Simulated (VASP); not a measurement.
Write the native input for VASP 6.6.1 that does the following.

* Task: single point
* Functional: PBEsol
* Potentials or basis: VASP PAW PBE potentials, release 64 (Mn_pv, Se)
* Cutoff: 520 eV
* k mesh: 11 × 11 × 11
* Occupations: fermi-dirac, width 0.1 eV
* Spin: collinear spin, ferromagnetic start
* Starting moments: [4.0, 0.0] μB
* Hubbard terms: Mn d U = 6.0 eV
* Dipole correction: no
* Further INCAR settings: ALGO = Normal; EDIFF = 1e-06; NBANDS = 20

The structure of MnSe lies in POSCAR:

```
MnSe
1.0
    0.0000000000      2.7200000000      2.7200000000
    2.7200000000      0.0000000000      2.7200000000
    2.7200000000      2.7200000000      0.0000000000
Mn Se
1 1
Direct
    0.0000000000      0.0000000000      0.0000000000
    0.5000000000      0.5000000000      0.5000000000
```

One way to write it, as run:

INCAR

```
  ALGO = Normal
  EDIFF = 1E-6
  ENCUT = 520
  GGA = PS
  ISIF = 2
  ISMEAR = -1
  ISPIN = 2
  LASPH = True
  LCHARG = False
  LDAU = True
  LDAUJ = 0 0
  LDAUL = 2 -1
  LDAUPRINT = 1
  LDAUTYPE = 2
  LDAUU = 6 0
  LMAXMIX = 4
  LORBIT = 11
  LREAL = False
  LWAVE = False
  MAGMOM = 4 0
  NBANDS = 20
  NELM = 150
  PREC = Accurate
  SIGMA = 0.1
```

KPOINTS

```
k-points
0
Gamma
  11 11 11
```

Potentials or basis: VASP PAW PBE potentials, release 64 (Mn_pv, Se).

The run is started by

```bash
$ cat potpaw_PBE.64/Mn_pv/POTCAR potpaw_PBE.64/Se/POTCAR > POTCAR
$ mpirun -np 1 vasp_std > vasp.out
```

Results of the run:

```
Pressure                                              : 2.3 GPa
Band gap on the k mesh                                : 0.54 eV, indirect (least direct gap 2.09 eV)
Net moment                                            : 5.00 μB per cell
Site moments                                          : Mn +4.66; Se +0.04 μB
Valence electrons inside the program's atomic spheres : Mn 11.27; Se 3.93
```

Caveat: the PAW data sets were made with another functional, which shifts forces and pressure a little; a cell with one magnetic atom can't hold antiferromagnetic order, which such compounds often take.

It took 57 s on 1 thread of Intel(R) Xeon(R) 6975P-C (Granite Rapids) (shared host), peak memory 0.22 GiB.
